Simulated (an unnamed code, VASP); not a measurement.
**SrHfO3 in two plane-wave programs**

Wanted: the spread between two codes on one cell, functional and k mesh.

Calculated with the unnamed code; plane waves, with VASP 6.6.1 beside it; band structure at LDA and single point at LDA.

## (1) Starting point

It takes space group Pm-3m (No. 221, cubic). The conventional cell has a = 4.114 Å, b = 4.114 Å, c = 4.114 Å, α = 90.00°, β = 90.00°, γ = 90.00°. Nearest to Hf lie 6 O at 2.06 Å. Nearest to Sr lie 12 O at 2.91 Å. Nearest to O lie 2 Hf at 2.06 Å and 4 Sr at 2.91 Å. Farther neighbours and most contacts between anions are not listed.

## (2) VASP: band structure, LDA

The same path points are solved in both programs, so levels can be compared one by one.

Lines of VASP's logs that name or quote its potential files are left out.

INCAR reads:

```
SYSTEM = SrHfO3
PREC = Accurate
ENCUT = 440
EDIFF = 1E-08
NELM = 100
ISMEAR = 0
SIGMA = 0.01
LREAL = .FALSE.
ALGO = Normal
GGA = CA
NBANDS = 26
LASPH = .TRUE.
LORBIT = 11
LWAVE = .TRUE.
LCHARG = .FALSE.
KPAR = 8
```

POSCAR reads:

```
SrHfO3
1.0
    4.1138000000      0.0000000000      0.0000000000
    0.0000000000      4.1138000000      0.0000000000
    0.0000000000      0.0000000000      4.1138000000
Hf Sr O
1 1 3
Direct
    0.0000000000      0.0000000000      0.0000000000
    0.5000000000      0.5000000000      0.5000000000
    0.0000000000      0.0000000000      0.5000000000
    0.0000000000      0.5000000000      0.0000000000
    0.5000000000      0.0000000000      0.0000000000
```

KPOINTS reads:

```
Automatic mesh
0
Gamma
4 4 4
0 0 0
```

KPOINTS_OPT reads:

```
Line mode
12
Line-mode
Reciprocal
  0.00000000   0.00000000   0.00000000 GAMMA
  0.00000000   0.50000000   0.00000000 X

  0.00000000   0.50000000   0.00000000 X
  0.50000000   0.50000000   0.00000000 M

  0.50000000   0.50000000   0.00000000 M
  0.00000000   0.00000000   0.00000000 GAMMA

  0.00000000   0.00000000   0.00000000 GAMMA
  0.50000000   0.50000000   0.50000000 R

  0.50000000   0.50000000   0.50000000 R
  0.00000000   0.50000000   0.00000000 X

  0.50000000   0.50000000   0.00000000 M
  0.50000000   0.50000000   0.50000000 R
```

Potentials, in the order of the species: Hf_sv_GW, Sr_sv_GW and O_GW (LDA family, release 64).

Launch:

```console
$ mpirun -np 8 vasp_std
```

Numbers of over 12 decimals in the logs are rounded to 6 here.

Log:

```text
[banner, memory and clock lines left out]
running    8 mpi-ranks, on    1 nodes
 distrk:  each k-point on    1 cores,    8 groups
 distr:  one band on    1 cores,    1 groups

 POSCAR found type information on POSCAR HfSrO
 POSCAR found :  3 types and       5 ions
|                                                                             |
|           W    W    AA    RRRRR   N    N  II  N    N   GGGG   !!!           |
|           W    W   A  A   R    R  NN   N  II  NN   N  G    G  !!!           |
|           W    W  A    A  R    R  N N  N  II  N N  N  G       !!!           |
|           W WW W  AAAAAA  RRRRR   N  N N  II  N  N N  G  GGG   !            |
|           WW  WW  A    A  R   R   N   NN  II  N   NN  G    G                |
|           W    W  A    A  R    R  N    N  II  N    N   GGGG   !!!           |
|                                                                             |
|     For optimal performance we recommend to set                             |
|       NCORE = 2 up to number-of-cores-per-socket                            |
|     NCORE specifies how many cores store one orbital (NPAR=cpu/NCORE).      |
|     This setting can greatly improve the performance of VASP for DFT.       |
|     The default, NCORE=1 might be grossly inefficient on modern             |
|     multi-core architectures or massively parallel machines. Do your        |
|     Unfortunately you need to use the default for GW and RPA                |
|     calculations (for HF NCORE is supported but not extensively tested      |
|     yet).                                                                   |
|                                                                             |

 LDA part: xc-table for (Slater(with rela. corr.)+CA(PZ))
 , standard interpolation
 POSCAR, INCAR and KPOINTS ok, starting setup
 FFT: planning ... GRIDC
 FFT: planning ... GRID_SOFT
 FFT: planning ... GRID
 WAVECAR not read
 entering main loop
       N       E                     dE             d eps       ncg     rms          rms(c)
DAV:   1     0.355825714072E+03    0.35583E+03   -0.20378E+04   520   0.135E+03
DAV:   2    -0.406755430491E+02   -0.39650E+03   -0.38277E+03   738   0.510E+02
DAV:   3    -0.637789047205E+02   -0.23103E+02   -0.23021E+02   702   0.118E+02
DAV:   4    -0.642244597008E+02   -0.44555E+00   -0.44508E+00   782   0.171E+01
DAV:   5    -0.642363575750E+02   -0.11898E-01   -0.11897E-01   782   0.139E+00    0.787E+01
DAV:   6    -0.551931283437E+02    0.90432E+01   -0.45276E+01   760   0.538E+01    0.714E+01
DAV:   7    -0.547412406042E+02    0.45189E+00   -0.20101E+00   712   0.128E+01    0.613E+01
DAV:   8    -0.549900225708E+02   -0.24878E+00   -0.20073E+00   666   0.163E+01    0.678E+01
DAV:   9    -0.545730595489E+02    0.41696E+00   -0.98410E-01   622   0.112E+01    0.809E+00
DAV:  10    -0.545731933276E+02   -0.13378E-03   -0.17680E-02   692   0.106E+00    0.888E+00
DAV:  11    -0.545731711174E+02    0.22210E-04   -0.65790E-04   844   0.175E-01    0.827E+00
DAV:  12    -0.545732936235E+02   -0.12251E-03   -0.31015E-03   828   0.442E-01    0.449E+00
DAV:  13    -0.545728343523E+02    0.45927E-03   -0.54151E-04   590   0.162E-01    0.143E+00
DAV:  14    -0.545727501804E+02    0.84172E-04   -0.12883E-04   674   0.720E-02    0.622E-01
DAV:  15    -0.545727283827E+02    0.21798E-04   -0.67075E-05   644   0.540E-02    0.105E-01
DAV:  16    -0.545727287114E+02   -0.32870E-06   -0.96687E-06   800   0.164E-02    0.352E-02
DAV:  17    -0.545727288339E+02   -0.12251E-06   -0.75233E-07   688   0.583E-03    0.863E-02
DAV:  18    -0.545727287866E+02    0.47354E-07   -0.23220E-07   674   0.339E-03    0.198E-02
DAV:  19    -0.545727287836E+02    0.29713E-08   -0.95486E-08   762   0.209E-03
   1 F= -.54572729E+02 E0= -.54572729E+02  d E =-.399186E-29
 Start KPOINTS_OPT (optional k-point list driver)
k-point batch [1-10\72]
       N       E                     dE             ncg
DAV:   1    -0.192229345721E+03   -0.31749E+04      520
DAV:   2    -0.381443229918E+04   -0.36222E+04      840
DAV:   3    -0.403713045419E+04   -0.22270E+03      680
DAV:   4    -0.404530995899E+04   -0.81795E+01      868
DAV:   5    -0.404540056179E+04   -0.90603E-01      706
DAV:   6    -0.404540289882E+04   -0.23370E-02      778
DAV:   7    -0.404540292699E+04   -0.28177E-04      762
DAV:   8    -0.404540292829E+04   -0.12983E-05      754
DAV:   9    -0.404540292830E+04   -0.11236E-07      514
DAV:  10    -0.404540292830E+04   -0.46248E-09      482
[...]
k-point batch [71-72\72]
       N       E                     dE             ncg
DAV:   1     0.104558210585E+05   -0.29046E+04      104
DAV:   2     0.969546236074E+04   -0.76036E+03      156
DAV:   3     0.965340653925E+04   -0.42056E+02      152
DAV:   4     0.965236369882E+04   -0.10428E+01      152
DAV:   5     0.965231232629E+04   -0.51373E-01      168
DAV:   6     0.965231210682E+04   -0.21947E-03      128
DAV:   7     0.965231210062E+04   -0.62046E-05      160
DAV:   8     0.965231210041E+04   -0.21051E-06      152
DAV:   9     0.965231210040E+04   -0.43819E-08      128
 writing wavefunctions
```

Parts of OUTCAR (step 2):

```text
ion  position               nearest neighbor table
   1  0.000  0.000  0.000-   3 2.06   4 2.06   5 2.06   3 2.06   4 2.06   5 2.06
   2  0.500  0.500  0.500-
   3  0.000  0.000  0.500-   1 2.06   1 2.06
   4  0.000  0.500  0.000-   1 2.06   1 2.06
   5  0.500  0.000  0.000-   1 2.06   1 2.06

  LATTYP: Found a simple cubic cell.
 ALAT       =     4.1138000000

 Subroutine GETGRP returns: Found 48 space group operations
 (whereof 48 operations were pure point group operations)

The static configuration has the point symmetry O_h .

 Found     10 irreducible k-points:

   k-points           NKPTS =     10   k-points in BZ     NKDIM =     10   number of bands    NBANDS=     26

   dimension x,y,z NGX =    28 NGY =   28 NGZ =   28
   dimension x,y,z NGXF=    56 NGYF=   56 NGZF=   56

   ENCUT  =  440.0 eV  32.34 Ry    5.69 a.u.   7.04  7.04  7.04*2*pi/ulx,y,z

   NELECT =      40.0000    total number of electrons

 k-points in reciprocal lattice and weights: Automatic mesh
   0.00000000  0.00000000  0.00000000       0.016
   0.25000000  0.00000000  0.00000000       0.094
   0.50000000  0.00000000  0.00000000       0.047
   0.25000000  0.25000000  0.00000000       0.188
   0.50000000  0.25000000  0.00000000       0.188
   0.50000000  0.50000000  0.00000000       0.047
   0.25000000  0.25000000  0.25000000       0.125
   0.50000000  0.25000000  0.25000000       0.188
   0.50000000  0.50000000  0.25000000       0.094
   0.50000000  0.50000000  0.50000000       0.016

 average (electrostatic) potential at core
       1 -84.2684       2 -54.2848       3 -70.0931       4 -70.0931       5 -70.0931

 E-fermi :   4.1372

 k-point     1 :       0.0000    0.0000    0.0000
  band No.  band energies     occupation
    ...
     16       3.0642      2.00000
     17       3.0642      2.00000
     18       3.8280      2.00000
     19       3.8280      2.00000
     20       3.8280      2.00000
     21       7.6748      0.00000
     22       7.6748      0.00000
     23       7.6748      0.00000
     24       8.5429      0.00000
     25       8.9552      0.00000
    ...

 k-point     2 :       0.2500    0.0000    0.0000
  band No.  band energies     occupation
    ...
     16       2.5349      2.00000
     17       2.5349      2.00000
     18       2.6939      2.00000
     19       3.6937      2.00000
     20       3.6937      2.00000
     21       7.9211      0.00000
     22       8.9929      0.00000
     23       8.9929      0.00000
     24       9.5728      0.00000
     25       9.7715      0.00000
    ...

 k-point     3 :       0.5000    0.0000    0.0000
  band No.  band energies     occupation
    ...
     16       2.0227      2.00000
     17       2.0227      2.00000
     18       2.3773      2.00000
     19       3.6259      2.00000
     20       3.6259      2.00000
     21       8.2377      0.00000
     22      10.4462      0.00000
     23      10.5516      0.00000
     24      10.5516      0.00000
     25      10.6124      0.00000
    ...

  Total       -3.4650036     -3.4650036     -3.4650036     -0.0000000      0.0000000     -0.0000000
  in kB      -79.7415632    -79.7415632    -79.7415632     -0.0000000      0.0000000     -0.0000000
  external PRESSURE =     -79.7415632 kB  Pullay stress =       0.0000000 kB

  energy-cutoff  :      440.00
  volume of cell :       69.62
      direct lattice vectors                 reciprocal lattice vectors
     4.113800000  0.000000000  0.000000000     0.243084253  0.000000000  0.000000000
     0.000000000  4.113800000  0.000000000     0.000000000  0.243084253  0.000000000
     0.000000000  0.000000000  4.113800000     0.000000000  0.000000000  0.243084253

 POSITION                                       TOTAL-FORCE (eV/Angst)
 -----------------------------------------------------------------------------------
      0.00000      0.00000      0.00000         0.000000      0.000000      0.000000
      2.05690      2.05690      2.05690         0.000000      0.000000      0.000000
      0.00000      0.00000      2.05690         0.000000      0.000000      0.000000
      0.00000      2.05690      0.00000         0.000000      0.000000      0.000000
      2.05690      0.00000      0.00000         0.000000      0.000000      0.000000
 -----------------------------------------------------------------------------------
    total drift:                                0.000000      0.000000     -0.000000

  FREE ENERGIE OF THE ION-ELECTRON SYSTEM (eV)
  ---------------------------------------------------
  free  energy   TOTEN  =       -54.5727287836 eV

  energy  without entropy=      -54.5727287836  energy(sigma->0) =      -54.57272878

 total charge
# of ion       s       p       d       f       tot
--------------------------------------------------
    1        3.932   6.054   1.301   0.167  11.453
    2        2.230   5.903   0.244   0.024   8.401
    3        1.529   3.446   0.000   0.000   4.976
    4        1.529   3.446   0.000   0.000   4.976
    5        1.529   3.446   0.000   0.000   4.976
--------------------------------------------------
tot         10.750  22.295   1.545   0.191  34.782

[... 3 further parts left out ...]
```

The run ends at a pressure of -7.97 GPa.

## (3) the unnamed code: band structure, LDA

The unnamed code runs on its default PAW (the set named soft_2) files.

The same cell, functional (in two slightly different forms), mesh and smearing now go to the unnamed code, which takes its cutoff from its data sets.

input.yaml reads:

```yaml
crystal:
  lattice:
    - [4.1138, 0.0, 0.0]
    - [0.0, 4.1138, 0.0]
    - [0.0, 0.0, 4.1138]
  atoms:
    - { symbol: Hf, position: [0.0, 0.0, 0.0] }
    - { symbol: Sr, position: [0.5, 0.5, 0.5] }
    - { symbol: O, position: [0.0, 0.0, 0.5] }
    - { symbol: O, position: [0.0, 0.5, 0.0] }
    - { symbol: O, position: [0.5, 0.0, 0.0] }
hamiltonian:
  xc: lda
  pseudopotentials: { kind: paw }
kpoints:
  mp_grid: { grid: [4, 4, 4] }
  band_path:
    path:
      - [0.0, 0.0, 0.0]
      - [0.0, 0.09091, 0.0]
      - [0.0, 0.18182, 0.0]
      - [0.0, 0.31818, 0.0]
      - [0.0, 0.40909, 0.0]
      - [0.0, 0.5, 0.0]
      - [0.09091, 0.5, 0.0]
      - [0.22727, 0.5, 0.0]
      - [0.31818, 0.5, 0.0]
      - [0.45455, 0.5, 0.0]
      - [0.5, 0.5, 0.0]
      - [0.40909, 0.40909, 0.0]
      - [0.27273, 0.27273, 0.0]
      - [0.18182, 0.18182, 0.0]
      - [0.04545, 0.04545, 0.0]
      - [0.0, 0.0, 0.0]
      - [0.13636, 0.13636, 0.13636]
      - [0.22727, 0.22727, 0.22727]
      - [0.36364, 0.36364, 0.36364]
      - [0.45455, 0.45455, 0.45455]
      - [0.5, 0.5, 0.5]
      - [0.36364, 0.5, 0.36364]
      - [0.27273, 0.5, 0.27273]
      - [0.13636, 0.5, 0.13636]
      - [0.04545, 0.5, 0.04545]
      - [0.5, 0.5, 0.04545]
      - [0.5, 0.5, 0.13636]
      - [0.5, 0.5, 0.27273]
      - [0.5, 0.5, 0.36364]
      - [0.5, 0.5, 0.5]
    npoints: 1
scf:
  occupations: { method: gaussian, width: 0.01 }
  n_extra_bands: 8
output:
  forces: true
  stress: true
  eigenvalues: true
  write_density: true
  write_potential: true
  elf: true
  volumetric_format: npy
```

Launch:

```console
$ dft run input.yaml --threads 2 --pin off --max-ram 4608MiB --backend cpu --events-out ev --progress --plain --runs-dir out
```

Log:

```text
scf.n_extra_bands = 8 over 27 filled bands (N_el = 54.0): the run solves 35 bands
Engine: dft, aarch64-unknown-linux-gnu
Pseudopotentials: kind: paw
Pseudopotential: Hf, paw, valence charge 26, recommended cutoff 420 eV (normal), Hf.paw
Pseudopotential: Sr, paw, valence charge 10, recommended cutoff 420 eV (normal), Sr.paw
Pseudopotential: O, paw, valence charge 6, recommended cutoff 420 eV (normal), O.paw
Functional definition: SPW92
  exchange = slater_x
  correlation = pw_c
Crystal: 5 atoms, lattice volume = 69.619 Å³
Basis set: ecut = 420 eV, 1357 PW (Γ)
Bands: 35, of which v1, the nominal top of the filled ones, is band 27 counted from 1 (26 counted from 0)
Symmetry: 48 space group operations
Space group: Pm-3m (ITA 221), of the structure as read, at distance tolerance 4.1e-5 Å
k-points: 10 of 64
Non-local potential: Hf, projectors of the file, l = 0: 3, l = 1: 2, l = 2: 2, l = 3: 3
Non-local potential: Sr, projectors of the file, l = 0: 3, l = 1: 2, l = 2: 2
Non-local potential: O, projectors of the file, l = 0: 2, l = 1: 2, l = 2: 1
PAW form: soft (Blöchl's): semilocal exchange-correlation on the pseudo side does not see the compensation charge
PAW frozen core: Hf, regenerated for the run's functional, and the local potential with it (the file was generated under x = pbe(κ = 0.804, μ = 0.219515), c = pbe(β = 0.066725))
PAW frozen core: Sr, regenerated for the run's functional, and the local potential with it (the file was generated under x = pbe(κ = 0.804, μ = 0.219515), c = pbe(β = 0.066725))
PAW frozen core: O, regenerated for the run's functional, and the local potential with it (the file was generated under x = pbe(κ = 0.804, μ = 0.219515), c = pbe(β = 0.066725))
PAW one-centre angular grid: Hf, 590 points (default); XC on 64 Gauss nodes
PAW one-centre angular grid: Sr, 110 points (default); XC on 64 Gauss nodes
PAW one-centre angular grid: O, 110 points (default); XC on 64 Gauss nodes
Initial density: superposition of atomic densities (neutral atoms: chi_scale 0, normalization atom), corrected by the library's trained network
Initial wavefunctions: pseudopotential atomic-orbital guess
Functional: x = slater, c = lda
SCF iter   1: F=—  HF=-20596.518066 eV  |F-HF|=—  |Δ(HF+E_count)|=         —  Δρ=1.74e-2  dr2=1.95e-1  ethr=1.77e-3  ⟨swp⟩=7.8  Hψ=1516  notcnv=0
preconditioner: auto → Resta (q_TF=auto, 2.615 Å⁻¹)  ε∞=4.3  [insulator: Δε(μ)=3.319 eV  Ē_g=17.346 eV  σ=0.010 eV  W_gap=1.00  n_scr=18 (ndim 8)  ℏωp=31.5 eV  f_vac=0.016  D(μ)=0.00/eV (n_scr^D=0)  ε∞_Penn≈4.3]
SCF iter   2: F=—  HF=-20596.469062 eV  |F-HF|=—  |Δ(HF+E_count)|=   4.90e-2  Δρ=4.69e-3  dr2=4.97e-3  ethr=3.61e-4  ⟨swp⟩=2.2  Hψ=623  notcnv=0  defer=15
SCF iter   3: F=—  HF=-20596.467713 eV  |F-HF|=—  |Δ(HF+E_count)|=   1.35e-3  Δρ=2.17e-3  dr2=1.85e-3  ethr=9.21e-6  ⟨swp⟩=2.0  Hψ=589  notcnv=0  defer=20
SCF iter   4: F=—  HF=-20596.467458 eV  |F-HF|=—  |Δ(HF+E_count)|=   2.55e-4  Δρ=8.76e-4  dr2=3.42e-4  ethr=3.42e-6  ⟨swp⟩=2.1  Hψ=576  notcnv=0  defer=20
SCF iter   5: F=—  HF=-20596.467176 eV  |F-HF|=—  |Δ(HF+E_count)|=   2.82e-4  Δρ=2.16e-4  dr2=1.89e-5  ethr=6.34e-7  ⟨swp⟩=2.1  Hψ=566  notcnv=0  defer=20
SCF iter   6: F=—  HF=-20596.467167 eV  |F-HF|=—  |Δ(HF+E_count)|=   9.23e-6  Δρ=5.32e-5  dr2=2.30e-6  ethr=3.50e-8  ⟨swp⟩=2.1  Hψ=596  notcnv=0  defer=20
SCF iter   7: F=-20596.467167 eV  HF=-20596.467167 eV  |F-HF|=6.51e-8  |Δ(HF+E_count)|=   8.65e-8  Δρ=9.18e-6  dr2=9.32e-8  ethr=1.85e-10  ⟨swp⟩=13.3  Hψ=2817  notcnv=0
SCF 1 converged in 7 iterations: F = -20596.467167 eV  dr2 = 9.32e-8
  greatest PAW one-centre occupation: 0.998 electrons in one spin orbital (limit 2), on the Hf atom at site 0 (counted from 0), in its partial waves of l = 3
NSCF: frozen V_eff on 30 k-points
SCF converged after 7 iterations
Free energy (F): -20596.467167 eV
Harris-Foulkes:  -20596.467167 eV  (|F-HF|=6.51e-8)
Internal energy: -20596.467167 eV  (E = F + TS)
E sigma→0 (E₀):  -20596.467167 eV
Fermi energy:    12.407563 eV
--- Per-component energies (eV) ---
  E_band       = -138.579187
  E_kinetic    = 1190.462163
  E_local      = -8272.047711  (includes V_loc(G=0)·N_el)
  E_nonlocal   = -875.074478
  E_hartree    = 3634.115931
  E_xc         = -687.752640
  E_vxc        = -709.542329  (∫ρ·V_xc dr)
  E_paw        = -9725.292499  (= ΣΔE_a)
  E_vpaw       = 1259.371913  (= ΣTr[D̂ρ^β])
  E_aug_tail   = 0.007594  (compensation charges beyond the density's cutoff)
  E_ewald      = -5863.927668
  E_core_change = 3.042142  (= ΣΔE_core)
  E_smearing   = -0.000000  (= −TS)
  E_closure    = -0.000000  (closes the sum)
  Σ components = -20596.467167   (vs F -20596.467167, Δ=0.00e0)
--- Forces (eV/Å), atoms counted from 1 ---
  atom   1  Hf    -0.00000000     0.00000000    -0.00000000
  atom   2  Sr     0.00000000    -0.00000000     0.00000000
  atom   3  O      0.00000000    -0.00000000     0.00000000
  atom   4  O      0.00000000     0.00000000    -0.00000000
  atom   5  O     -0.00000000    -0.00000000     0.00000000
  max |Σ_I F_I| component: 4.56e-29 eV/Å
--- Stress (GPa, compression-positive) ---
       -5.706575      -0.000000       0.000000
       -0.000000      -5.706575       0.000000
        0.000000       0.000000      -5.706575
  P = ⅓ Tr σ = -5.7066 GPa (-57.066 kbar)
--- Band table (eV; the first three rows and the last of 10) ---
  k-point 0: bands = [... 23 lower, 9.6143, 10.3999, 10.3999, 10.3999, 14.2258, 14.2258, 14.2258, 15.0637, ... 4 higher]
  k-point 1: bands = [... 23 lower, 9.0809, 9.2488, 10.2636, 10.2636, 14.4719, 15.5388, 15.5388, 16.1047, ... 4 higher]
  k-point 2: bands = [... 23 lower, 8.5583, 8.9371, 10.1940, 10.1940, 14.7881, 16.9805, 17.0900, 17.0900, ... 4 higher]
  k-point 9: bands = [... 23 lower, 7.0667, 10.5894, 10.5894, 10.5894, 16.7512, 16.7512, 16.7512, 18.7187, ... 4 higher]
```

Elapsed: 3.5 s, on 2 threads of Arm Neoverse N1, shared host; peak memory 0.33 GiB.

## (4) Side by side

Known differences besides the potentials themselves: the two LDA forms differ slightly; the data sets hold 54 valence electrons in the unnamed code (default PAW (the set named soft_2) files) and 40 in VASP; the cutoff is 420 eV in the unnamed code and 440 eV in VASP; VASP's log shows a relativistic correction to its local exchange, the unnamed code's none. Total energies have different zeros and are not compared.

The two programs side by side:

| quantity | unnamed code | VASP | difference |
| --- | --- | --- | --- |
| gap over the path points (eV) | 3.636 | 3.615 | +0.022 |

Levels at points of the path, from each program's valence-band top (eV; 4 filled, then empty):

| k (reciprocal lattice) | unnamed code | VASP |
| --- | --- | --- |
| 0.000 0.000 0.000 | -0.97 -0.19 -0.19 -0.19 3.64 3.64 3.64 | -1.00 -0.23 -0.23 -0.23 3.62 3.62 3.62 |
| 0.000 0.091 0.000 | -1.04 -0.48 -0.22 -0.22 3.67 3.85 3.85 | -1.06 -0.52 -0.26 -0.26 3.65 3.83 3.83 |
| 0.000 0.182 0.000 | -1.20 -1.11 -0.28 -0.28 3.77 4.41 4.41 | -1.22 -1.16 -0.33 -0.33 3.75 4.39 4.39 |
| 0.000 0.318 0.000 | -1.71 -1.48 -0.36 -0.36 4.00 5.52 5.52 | -1.73 -1.50 -0.40 -0.40 3.98 5.51 5.51 |
| 0.000 0.409 0.000 | -1.92 -1.60 -0.39 -0.39 4.14 6.20 6.20 | -1.93 -1.64 -0.43 -0.43 4.12 6.19 6.19 |
| 0.000 0.500 0.000 | -2.03 -1.65 -0.40 -0.40 4.20 6.39 6.50 | -2.04 -1.68 -0.43 -0.43 4.18 6.39 6.49 |
| 0.091 0.500 0.000 | -1.89 -1.34 -0.64 -0.46 4.39 6.29 6.48 | -1.91 -1.35 -0.68 -0.50 4.37 6.28 6.47 |
| 0.227 0.500 0.000 | -1.69 -1.26 -0.67 -0.63 5.20 6.35 6.44 | -1.72 -1.29 -0.70 -0.64 5.18 6.34 6.43 |
| 0.318 0.500 0.000 | -1.55 -1.38 -0.78 -0.31 5.82 6.43 6.58 | -1.57 -1.41 -0.81 -0.31 5.80 6.42 6.57 |
| 0.455 0.500 0.000 | -1.42 -1.41 -0.86 -0.09 6.39 6.43 6.72 | -1.44 -1.43 -0.89 -0.09 6.38 6.42 6.71 |

Among the levels compared at these points, filled levels agree within 44 meV and empty ones within 22 meV. Not compared: the pressure (VASP's GW data sets at this cutoff don't carry it).

[end of part 1 of 2]

[Lines on the potential files, build, host, timing and source positions are cut from VASP's logs without a mark.]

[Logs are printed without paths, hosts, clocks, repeated set-up lines and the standing remarks that a program may print on its own settings, such as how far it seeks lower states.]

[Hosts, paths, dates, database ids (printed as entryN), source tags and the programs' standing remarks are cut or masked in the printed files.]
